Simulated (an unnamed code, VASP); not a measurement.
# HgSe: VASP beside the unnamed code

Wanted: the spread between two codes on one cell, functional and k mesh. The cell is taken from a series of VASP runs on this material, whose earlier steps may have relaxed, scaled or displaced it; both programs get it as it stands.

Method: plane waves, with VASP 6.6.1 beside it; band structure at PBEsol, spin-orbit coupling, in the unnamed code.

### 1. The structure

It takes space group F-43m (No. 216, cubic). The conventional cell has a = 6.078 Å, b = 6.078 Å, c = 6.078 Å, α = 90.00°, β = 90.00°, γ = 90.00°. Nearest to Hg lie 4 Se at 2.63 Å. Nearest to Se lie 4 Hg at 2.63 Å. Farther neighbours and most contacts between anions are not listed.

As a file:

```
Hg Se
1.0
     0.00000    3.03900    3.03900
     3.03900    0.00000    3.03900
     3.03900    3.03900    0.00000
Hg Se
1 1
Cartesian
  0.0000 0.0000 0.0000
  1.5195 1.5195 1.5195
```

### 2. VASP: band structure, PBEsol, spin-orbit coupling

A single point gives forces, pressure and levels at one fixed geometry, so differences don't come from the geometry; what else differs is listed under the comparison.

Lines of VASP's logs that name or quote its potential files are left out.

The input, INCAR:

```
SYSTEM = HgSe
PREC = Accurate
ENCUT = 400
EDIFF = 1E-06
NELM = 100
ISMEAR = 0
SIGMA = 0.02
LREAL = .FALSE.
ALGO = Normal
GGA = PS
LNONCOLLINEAR = .TRUE.
MAGMOM = 0 0 0 0 0 0
NBANDS = 30
GGA_COMPAT = .FALSE.
LASPH = .TRUE.
LSORBIT = .TRUE.
LORBIT = 11
LWAVE = .FALSE.
LCHARG = .FALSE.
KPAR = 4
ISIF = 2
```

The input, POSCAR:

```
HgSe
1.0
    0.0000000000      3.0390000000      3.0390000000
    3.0390000000      0.0000000000      3.0390000000
    3.0390000000      3.0390000000      0.0000000000
Hg Se
1 1
Direct
    0.0000000000      0.0000000000      0.0000000000
    0.2500000000      0.2500000000      0.2500000000
```

The input, KPOINTS:

```
Automatic mesh
0
Gamma
8 8 8
0 0 0
```

The input, KPOINTS_OPT:

```
Line mode
16
Line-mode
Reciprocal
  0.00000000   0.00000000   0.00000000 GAMMA
  0.50000000   0.00000000   0.50000000 X

  0.50000000   0.00000000   0.50000000 X
  0.50000000   0.25000000   0.75000000 W

  0.50000000   0.25000000   0.75000000 W
  0.37500000   0.37500000   0.75000000 K

  0.37500000   0.37500000   0.75000000 K
  0.00000000   0.00000000   0.00000000 GAMMA

  0.00000000   0.00000000   0.00000000 GAMMA
  0.50000000   0.50000000   0.50000000 L

  0.50000000   0.50000000   0.50000000 L
  0.62500000   0.25000000   0.62500000 U

  0.62500000   0.25000000   0.62500000 U
  0.50000000   0.25000000   0.75000000 W

  0.50000000   0.25000000   0.75000000 W
  0.50000000   0.50000000   0.50000000 L

  0.50000000   0.50000000   0.50000000 L
  0.37500000   0.37500000   0.75000000 K

  0.62500000   0.25000000   0.62500000 U
  0.50000000   0.00000000   0.50000000 X
```

PAW data sets: Hg and Se (PBE family, release 64).

On the command line:

```console
$ mpirun -np 4 vasp_ncl
```

Numbers of over 12 decimals in the logs are rounded to 6 here.

Output:

```text
[banner, memory and clock lines left out]
running    4 mpi-ranks, on    1 nodes
 distrk:  each k-point on    1 cores,    4 groups
 distr:  one band on    1 cores,    1 groups

 POSCAR found type information on POSCAR HgSe
 POSCAR found :  2 types and       2 ions
|                                                                             |
|               ----> ADVICE to this user running VASP <----                  |
|                                                                             |
|     You enforced a specific xc type in the INCAR file but a different       |
|     [... a line on the potential file left out ...]
|     I HOPE YOU KNOW WHAT YOU ARE DOING!                                     |
|                                                                             |

 LDA part: xc-table for (Slater+PW92), standard interpolation
 POSCAR, INCAR and KPOINTS ok, starting setup
 FFT: planning ... GRIDC
 FFT: planning ... GRID_SOFT
 FFT: planning ... GRID
 WAVECAR not read
 entering main loop
       N       E                     dE             d eps       ncg     rms          rms(c)
DAV:   1     0.105487433600E+03    0.10549E+03   -0.71532E+03  2604   0.871E+02
DAV:   2    -0.282215601000E+00   -0.10577E+03   -0.10055E+03  2904   0.245E+02
DAV:   3    -0.538730648845E+01   -0.51051E+01   -0.50686E+01  3034   0.538E+01
DAV:   4    -0.541850527219E+01   -0.31199E-01   -0.31191E-01  2886   0.424E+00
DAV:   5    -0.541866840449E+01   -0.16313E-03   -0.16313E-03  3032   0.285E-01    0.968E+00
DAV:   6    -0.512031336579E+01    0.29836E+00   -0.46439E-01  3312   0.111E+01    0.721E+00
DAV:   7    -0.511122845569E+01    0.90849E-02   -0.18115E-01  2910   0.313E+00    0.299E+00
DAV:   8    -0.510830457253E+01    0.29239E-02   -0.24395E-02  2826   0.209E+00    0.861E-01
DAV:   9    -0.510807614754E+01    0.22842E-03   -0.11712E-03  3000   0.380E-01    0.141E-01
DAV:  10    -0.510798533567E+01    0.90812E-04   -0.78378E-04  2818   0.413E-01    0.462E-02
DAV:  11    -0.510797528760E+01    0.10048E-04   -0.10655E-04  2892   0.152E-01    0.247E-02
DAV:  12    -0.510798041440E+01   -0.51268E-05   -0.28676E-05  2844   0.605E-02    0.222E-02
DAV:  13    -0.510797917522E+01    0.12392E-05   -0.38374E-06  2904   0.271E-02    0.718E-03
DAV:  14    -0.510797909087E+01    0.84351E-07   -0.58923E-07  1968   0.544E-03
   1 F= -.51079791E+01 E0= -.51079571E+01  d E =-.440773E-04  mag=     0.0000    -0.0000    -0.0000
 Start KPOINTS_OPT (optional k-point list driver)
k-point batch [1-43\160]
       N       E                     dE             ncg
DAV:   1     0.129496972460E+04   -0.16354E+05     2588
DAV:   2    -0.325009170600E+04   -0.45451E+04     2928
DAV:   3    -0.345010756652E+04   -0.20002E+03     3128
DAV:   4    -0.345123589092E+04   -0.11283E+01     2952
DAV:   5    -0.345124193143E+04   -0.60405E-02     2994
DAV:   6    -0.345124199476E+04   -0.63330E-04     3038
DAV:   7    -0.345124199567E+04   -0.90937E-06     2364
[...]
k-point batch [130-160\160]
       N       E                     dE             ncg
DAV:   1     0.629538130277E+04   -0.14504E+05     1868
DAV:   2     0.303833061103E+04   -0.32571E+04     2132
DAV:   3     0.289322741813E+04   -0.14510E+03     2200
DAV:   4     0.289240212177E+04   -0.82530E+00     2130
DAV:   5     0.289239803808E+04   -0.40837E-02     2180
DAV:   6     0.289239800129E+04   -0.36787E-04     2166
DAV:   7     0.289239800087E+04   -0.41965E-06     1730
```

From OUTCAR (step 2):

```text
ion  position               nearest neighbor table
   1  0.000  0.000  0.000-   2 2.63   2 2.63   2 2.63   2 2.63
   2  0.250  0.250  0.250-   1 2.63   1 2.63   1 2.63   1 2.63

  LATTYP: Found a face centered cubic cell.
 ALAT       =     6.0780000000

 Subroutine GETGRP returns: Found 24 space group operations
 (whereof 24 operations were pure point group operations)

The static configuration has the point symmetry T_d .

 Found     43 irreducible k-points:

   k-points           NKPTS =     43   k-points in BZ     NKDIM =     43   number of bands    NBANDS=     30

   dimension x,y,z NGX =    28 NGY =   28 NGZ =   28
   dimension x,y,z NGXF=    56 NGYF=   56 NGZF=   56

   ENCUT  =  400.0 eV  29.40 Ry    5.42 a.u.   7.01  7.01  7.01*2*pi/ulx,y,z

   NELECT =      18.0000    total number of electrons

 k-points in reciprocal lattice and weights: Automatic mesh
   0.00000000  0.00000000  0.00000000       0.002
   0.12500000  0.00000000  0.00000000       0.008
  -0.12500000  0.00000000  0.00000000       0.008
   0.25000000  0.00000000  0.00000000       0.008
  -0.25000000  0.00000000  0.00000000       0.008
   0.37500000  0.00000000  0.00000000       0.008
  -0.37500000  0.00000000  0.00000000       0.008
   0.50000000  0.00000000  0.00000000       0.008
   0.12500000  0.12500000  0.00000000       0.012
[...]
-0.37500000  0.50000000  0.12500000       0.023
  -0.25000000  0.50000000  0.25000000       0.012

 average (electrostatic) potential at core
       1 -41.2010       2 -56.4927

 E-fermi :   1.7090

 k-point     1 :       0.0000    0.0000    0.0000
  band No.  band energies     occupation
    ...
     12      -4.3990      1.00000
     13       0.5977      1.00000
     14       0.5977      1.00000
     15       1.4886      1.00000
     16       1.4886      1.00000
     17       1.7090      0.50000
     18       1.7090      0.50000
     19       1.7090      0.50000
     20       1.7090      0.50000
     21       6.1305      0.00000
    ...

 k-point     2 :       0.1250    0.0000    0.0000
  band No.  band energies     occupation
    ...
     14      -0.2621      1.00000
     15       1.3800      1.00000
     16       1.3800      1.00000
     17       1.5007      1.00000
     18       1.5975      1.00000
     19       2.2047      0.00000
     20       2.2047      0.00000
     21       6.2429      0.00000
     22       6.2429      0.00000
     23       7.1992      0.00000
    ...

 k-point     3 :      -0.1250    0.0000    0.0000
  band No.  band energies     occupation
    ...
     14      -0.2621      1.00000
     15       1.3800      1.00000
     16       1.3800      1.00000
     17       1.5007      1.00000
     18       1.5975      1.00000
     19       2.2047      0.00000
     20       2.2047      0.00000
     21       6.2429      0.00000
     22       6.2429      0.00000
     23       7.1992      0.00000
    ...

  Total        0.4956901      0.4956901      0.4956901      0.0000000      0.0000000     -0.0000000
  in kB       14.1481193     14.1481193     14.1481193      0.0000000      0.0000000     -0.0000000
  external PRESSURE =      14.1481193 kB  Pullay stress =       0.0000000 kB

  energy-cutoff  :      400.00
  volume of cell :       56.13
      direct lattice vectors                 reciprocal lattice vectors
     0.000000000  3.039000000  3.039000000    -0.164527805  0.164527805  0.164527805
     3.039000000  0.000000000  3.039000000     0.164527805 -0.164527805  0.164527805
     3.039000000  3.039000000  0.000000000     0.164527805  0.164527805 -0.164527805

 POSITION                                       TOTAL-FORCE (eV/Angst)
 -----------------------------------------------------------------------------------
      0.00000      0.00000      0.00000         0.000000      0.000000      0.000000
      1.51950      1.51950      1.51950        -0.000000     -0.000000     -0.000000
 -----------------------------------------------------------------------------------
    total drift:                               -0.000000     -0.000000     -0.000000

  FREE ENERGIE OF THE ION-ELECTRON SYSTEM (eV)
  ---------------------------------------------------
  free  energy   TOTEN  =        -5.1079790909 eV

  energy  without entropy=       -5.1079350136  energy(sigma->0) =       -5.10795705

 Spin-Orbit-Coupling matrix elements
 Ion:    1  E_soc:     -0.5823838
 Ion:    2  E_soc:     -0.0464305

 total charge
# of ion       s       p       d       tot
------------------------------------------
    1        0.714   0.430   9.381  10.525
    2        1.464   2.292   0.038   3.794
--------------------------------------------------
tot          2.179   2.721   9.418  14.318

 magnetization (x)
# of ion       s       p       d       tot
------------------------------------------
    1       -0.000   0.000  -0.000   0.000
    2        0.000   0.000   0.000   0.000
--------------------------------------------------
tot          0.000   0.000  -0.000   0.000

 magnetization (y)
# of ion       s       p       d       tot
------------------------------------------
    1       -0.000   0.000   0.000   0.000
    2       -0.000  -0.000   0.000  -0.000
--------------------------------------------------
tot         -0.000  -0.000   0.000  -0.000

 magnetization (z)
# of ion       s       p       d       tot
------------------------------------------
    1       -0.000  -0.000  -0.000  -0.000
    2       -0.000   0.000  -0.000   0.000
--------------------------------------------------
tot         -0.000   0.000  -0.000  -0.000

[... 3 further parts left out ...]
```

The run ends at a pressure of 1.41 GPa.

### 3. The unnamed code: band structure, PBEsol, spin-orbit coupling

The unnamed code runs on its fully relativistic PAW (standard-fr) files.

The same cell, functional, mesh and smearing now go to the unnamed code, which takes its cutoff from its data sets.

The input, input.yaml:

```yaml
crystal:
  lattice:
    - [0.0, 3.039, 3.039]
    - [3.039, 0.0, 3.039]
    - [3.039, 3.039, 0.0]
  atoms:
    - { symbol: Hg, position: [0.0, 0.0, 0.0] }
    - { symbol: Se, position: [0.25, 0.25, 0.25] }
hamiltonian:
  xc: pbesol
  pseudopotentials: { kind: paw_fr }
magnetization:
  noncollinear: true
  spin_orbit: true
kpoints:
  mp_grid: { grid: [8, 8, 8] }
  band_path:
    path:
      - [0.0, 0.0, 0.0]
      - [0.16667, 0.0, 0.16667]
      - [0.33333, 0.0, 0.33333]
      - [0.5, 0.0, 0.5]
      - [0.5, 0.08333, 0.58333]
      - [0.5, 0.18333, 0.68333]
      - [0.5, 0.25, 0.75]
      - [0.45, 0.3, 0.75]
      - [0.40833, 0.34167, 0.75]
      - [0.35, 0.35, 0.7]
      - [0.225, 0.225, 0.45]
      - [0.075, 0.075, 0.15]
      - [0.03333, 0.03333, 0.03333]
      - [0.23333, 0.23333, 0.23333]
      - [0.4, 0.4, 0.4]
      - [0.51667, 0.46667, 0.51667]
      - [0.55833, 0.38333, 0.55833]
      - [0.60833, 0.28333, 0.60833]
      - [0.60833, 0.25, 0.64167]
      - [0.55833, 0.25, 0.69167]
      - [0.51667, 0.25, 0.73333]
      - [0.5, 0.3, 0.7]
      - [0.5, 0.38333, 0.61667]
      - [0.5, 0.48333, 0.51667]
      - [0.475, 0.475, 0.55]
      - [0.425, 0.425, 0.65]
      - [0.38333, 0.38333, 0.73333]
      - [0.59167, 0.18333, 0.59167]
      - [0.55, 0.1, 0.55]
      - [0.5, 0.0, 0.5]
    npoints: 1
scf:
  occupations: { method: gaussian, width: 0.02 }
  n_extra_bands: 14
output:
  forces: true
  stress: true
  eigenvalues: true
```

On the command line:

```console
$ dft run input.yaml --threads 2 --pin off --max-ram 4608MiB --backend cpu --events-out ev --progress --plain --runs-dir out
```

Output:

```text
scf.n_extra_bands = 14 over 36 filled bands (N_el = 36.0): the run solves 50 bands
Engine: dft, aarch64-unknown-linux-gnu
Pseudopotentials: kind: paw_fr
Pseudopotential: Hg, paw_fr, valence charge 20, recommended cutoff 420 eV (normal), Hg.paw#standard-fr
Pseudopotential: Se, paw_fr, valence charge 16, recommended cutoff 420 eV (normal), Se.paw#standard-fr
Functional definition: PBEsol
  exchange = pbesol_x
  correlation = pbesol_c
non-collinear run that drives no moment, with spin-orbit: no starting moment large enough to seed its density (crystal.atoms[].spin), no starting occupations that ask for one, no magnetisation constraint and no magnetic field, so the semilocal B_xc is pinned to zero
Crystal: 2 atoms, lattice volume = 56.133 Å³
Basis set: ecut = 420 eV, 1067 PW (Γ), exchange–correlation on 60×60×60 points (8 copies of the dense FFT grid, shifted against one another)
Bands: 50, of which v1, the nominal top of the filled ones, is band 36 counted from 1 (35 counted from 0)
Symmetry: 24 space group operations + 24 with time reversal
Magnetic group: BNS 216.75 (UNI 1577), of the structure as read, at distance tolerance 3.8e-5 Å
k-points: 29 of 512 (time reversal used)
Projection manifold: j_resolved (fully-relativistic pseudo-atomic orbitals)
Non-local potential: Hg, projectors of the file, l = 0: 3, l = 1: 4, l = 2: 4, l = 3: 2
Non-local potential: Se, projectors of the file, l = 0: 2, l = 1: 4, l = 2: 6, l = 3: 2
PAW form: soft (Blöchl's): semilocal exchange-correlation on the pseudo side does not see the compensation charge
PAW frozen core: Hg, regenerated for the run's functional, and the local potential with it (the file was generated under x = pbe(κ = 0.804, μ = 0.219515), c = pbe(β = 0.066725))
PAW frozen core: Se, regenerated for the run's functional, and the local potential with it (the file was generated under x = pbe(κ = 0.804, μ = 0.219515), c = pbe(β = 0.066725))
PAW one-centre angular grid: Hg, 590 points (default); XC on 64 Gauss nodes
PAW one-centre angular grid: Se, 590 points (default); XC on 96 Gauss nodes
Initial density: superposition of atomic densities (chi_scale 0.1, normalization cell, long waves kept (reshape's long-wave potential 0.00 eV rms))
Initial wavefunctions: pseudopotential atomic-orbital guess
Functional: x = pbesol(κ = 0.804, μ = 0.123457), c = pbesol(β = 0.046)
SCF iter   1: F=—  HF=-19132.816160 eV  |F-HF|=—  |Δ(HF+E_count)|=         —  Δρ=2.92e-2  dr2=4.29e-1  dr2_m=0.00e0 (ungated)  ethr=3.10e-3  |M|=0.00e0 ∫|m|=0.00e0 μB  |m|>n=0.0e0 m-floor=0.0e0 τ_xc=0.0e0  β_m=0.30  ⟨swp⟩=7.2  Hψ=6622  notcnv=0  defer=52
preconditioner: auto → none  [metal: Δε(μ)=0.000 eV  Ē_g=13.840 eV  σ=0.020 eV  W_gap=0.00  n_scr=14 (ndim 8)  ℏωp=21.0 eV  f_vac=0.177  D(μ)=0.22/eV (n_scr^D=0)  sad-step TF]
SCF iter   2: F=—  HF=-19132.727973 eV  |F-HF|=—  |Δ(HF+E_count)|=   8.82e-2  Δρ=2.08e-2  dr2=2.06e-1  dr2_m=0.00e0 (ungated)  ethr=1.19e-3  |M|=0.00e0 ∫|m|=0.00e0 μB  |m|>n=0.0e0 m-floor=0.0e0 τ_xc=0.0e0  β_m=0.62  ⟨swp⟩=2.0  Hψ=1870  notcnv=0  defer=212
SCF iter   3: F=—  HF=-19132.655539 eV  |F-HF|=—  |Δ(HF+E_count)|=   7.24e-2  Δρ=3.46e-3  dr2=4.09e-3  dr2_m=0.00e0 (ungated)  ethr=5.73e-4  |M|=0.00e0 ∫|m|=0.00e0 μB  |m|>n=0.0e0 m-floor=0.0e0 τ_xc=0.0e0  β_m=0.63  ⟨swp⟩=2.7  Hψ=1985  notcnv=0  defer=214
SCF iter   4: F=—  HF=-19132.653893 eV  |F-HF|=—  |Δ(HF+E_count)|=   1.65e-3  Δρ=6.69e-4  dr2=1.47e-4  dr2_m=0.00e0 (ungated)  ethr=1.14e-5  |M|=0.00e0 ∫|m|=0.00e0 μB  |m|>n=0.0e0 m-floor=0.0e0 τ_xc=0.0e0  β_m=0.68  ⟨swp⟩=2.0  Hψ=2338  notcnv=0  defer=214
SCF iter   5: F=—  HF=-19132.653855 eV  |F-HF|=—  |Δ(HF+E_count)|=   3.88e-5  Δρ=2.37e-4  dr2=2.99e-5  dr2_m=0.00e0 (ungated)  ethr=4.09e-7  |M|=0.00e0 ∫|m|=0.00e0 μB  |m|>n=0.0e0 m-floor=0.0e0 τ_xc=0.0e0  β_m=0.63  ⟨swp⟩=2.0  Hψ=2410  notcnv=0  defer=214
SCF iter   6: F=—  HF=-19132.653842 eV  |F-HF|=—  |Δ(HF+E_count)|=   1.29e-5  Δρ=4.42e-5  dr2=1.07e-6  dr2_m=0.00e0 (ungated)  ethr=8.30e-8  |M|=0.00e0 ∫|m|=0.00e0 μB  |m|>n=0.0e0 m-floor=0.0e0 τ_xc=0.0e0  β_m=0.66  ⟨swp⟩=2.0  Hψ=2050  notcnv=0  defer=214
SCF iter   7: F=-19132.653842 eV  HF=-19132.653842 eV  |F-HF|=1.68e-8  |Δ(HF+E_count)|=   1.54e-7  Δρ=1.18e-5  dr2=4.85e-8  dr2_m=0.00e0 (ungated)  ethr=2.78e-10  |M|=0.00e0 ∫|m|=0.00e0 μB  |m|>n=0.0e0 m-floor=0.0e0 τ_xc=0.0e0  ⟨swp⟩=10.4  Hψ=7126  notcnv=0
SCF 1 converged in 7 iterations: F = -19132.653842 eV  dr2 = 4.85e-8
  greatest PAW one-centre occupation: 1.000 electrons in one spin orbital (limit 2), on the Hg atom at site 0 (counted from 0), in its partial waves of l = 0
NSCF: frozen V_eff on 30 k-points
SCF converged after 7 iterations
Magnetization: |M| = 0.0000 μB,  M = (+0.0000, +0.0000, +0.0000) μB
Absolute magnetization: 0.0000 μB (∫|m|)
  site 0: m = (+0.0000, +0.0000, +0.0000) μB, |m| = 0.0000 μB  (R = 1.09 Å)
  site 1: m = (+0.0000, +0.0000, +0.0000) μB, |m| = 0.0000 μB  (R = 1.09 Å)
Free energy (F): -19132.653842 eV
Harris-Foulkes:  -19132.653842 eV  (|F-HF|=1.68e-8)
Internal energy: -19132.653798 eV  (E = F + TS)
E sigma→0 (E₀):  -19132.653820 eV
Entropy (-TS):   -0.000044 eV (-0.022 meV/atom)
Fermi energy:    8.843602 eV
--- Per-component energies (eV) ---
  E_band       = -882.876011
  E_kinetic    = 722.248226
  E_local      = -5772.952351  (includes V_loc(G=0)·N_el)
  E_nonlocal   = -530.756586
  E_hartree    = 2638.300223
  E_xc         = -322.154990
  E_vxc        = -359.672445  (∫ρ·V_xc dr)
  E_paw        = -11697.918941  (= ΣΔE_a)
  E_vpaw       = -218.345660  (= ΣTr[D̂ρ^β])
  E_aug_tail   = 0.000259  (compensation charges beyond the density's cutoff)
  E_ewald      = -4170.766268
  E_core_change = 1.346630  (= ΣΔE_core)
  E_smearing   = -0.000044  (= −TS)
  E_closure    = -0.000000  (closes the sum)
  Σ components = -19132.653842   (vs F -19132.653842, Δ=0.00e0)
--- Forces (eV/Å), atoms counted from 1 ---
  atom   1  Hg     0.00000000     0.00000000    -0.00000000
  atom   2  Se    -0.00000000    -0.00000000     0.00000000
  max |Σ_I F_I| component: 3.24e-17 eV/Å
--- Stress (GPa, compression-positive) ---
        0.897991      -0.000000       0.000000
        0.000000       0.897991       0.000000
        0.000000       0.000000       0.897991
  P = ⅓ Tr σ = 0.8980 GPa (8.980 kbar)
--- Band table (eV; the first three rows and the last of 29) ---
  k-point 0: bands = [... 32 lower, 8.6104, 8.6104, 8.8436, 8.8436, 8.8436, 8.8436, 13.1517, 13.1517, ... 10 higher]
  k-point 1: bands = [... 32 lower, 8.5034, 8.5034, 8.6350, 8.7337, 9.3328, 9.3328, 13.2837, 13.2837, ... 10 higher]
  k-point 2: bands = [... 32 lower, 8.1361, 8.1361, 8.2576, 8.3950, 9.7437, 9.7437, 13.7788, 13.7788, ... 10 higher]
  k-point 28: bands = [... 32 lower, 5.7880, 6.0776, 6.2440, 6.3862, 12.2579, 12.4573, 13.7222, 13.8169, ... 10 higher]
```

Wall time 18 s (2 threads of Arm Neoverse V2, shared host); peak memory 0.55 GiB.

The column dr2 measures how far the density is from self-consistency, as an energy; F and HF (Harris–Foulkes) agree once it is small.

### 4. Differences

Known differences besides the potentials themselves: spin-orbit coupling enters by fully relativistic files in the unnamed code and inside the spheres in VASP; the data sets hold 36 valence electrons in the unnamed code (fully relativistic PAW (standard-fr) files) and 18 in VASP; the cutoff is 420 eV in the unnamed code and 400 eV in VASP; the unnamed code makes its cores anew for this functional, VASP keeps those of its PBE data sets. Total energies have different zeros and are not compared.

The two programs side by side:

| quantity | unnamed code | VASP | difference |
| --- | --- | --- | --- |
| pressure (GPa) | 0.90 | 1.41 | -0.52 |

Levels from 3 eV below to 2 eV above the Fermi level differ by 8 meV r.m.s. and 22 meV at most; each VASP level is matched to the nearest of the unnamed code, which flatters the figure a little.

### 5. Results

| Property | Result |
| --- | --- |
| r.m.s. difference of levels near the Fermi level (band structure, PBEsol, spin-orbit coupling) | 8.4 meV |
| difference in pressure (band structure, PBEsol, spin-orbit coupling) | -0.52 GPa |

What this shows: The difference in pressure is -0.52 GPa (band structure, PBEsol, spin-orbit coupling), within the 1 GPa picked in this series as the mark of a large difference. 1 further run of this series is not shown here. Such differences can come from data sets, numerical settings and the points named under the comparisons, not from the functional's error against experiment.

[Lines on the potential files, build, host, timing and source positions are cut from VASP's logs without a mark.]

[Logs are printed without paths, hosts, clocks, repeated set-up lines and the standing remarks that a program may print on its own settings, such as how far it seeks lower states.]

[Hosts, paths, dates, database ids (printed as entryN), source tags and the programs' standing remarks are cut or masked in the printed files.]
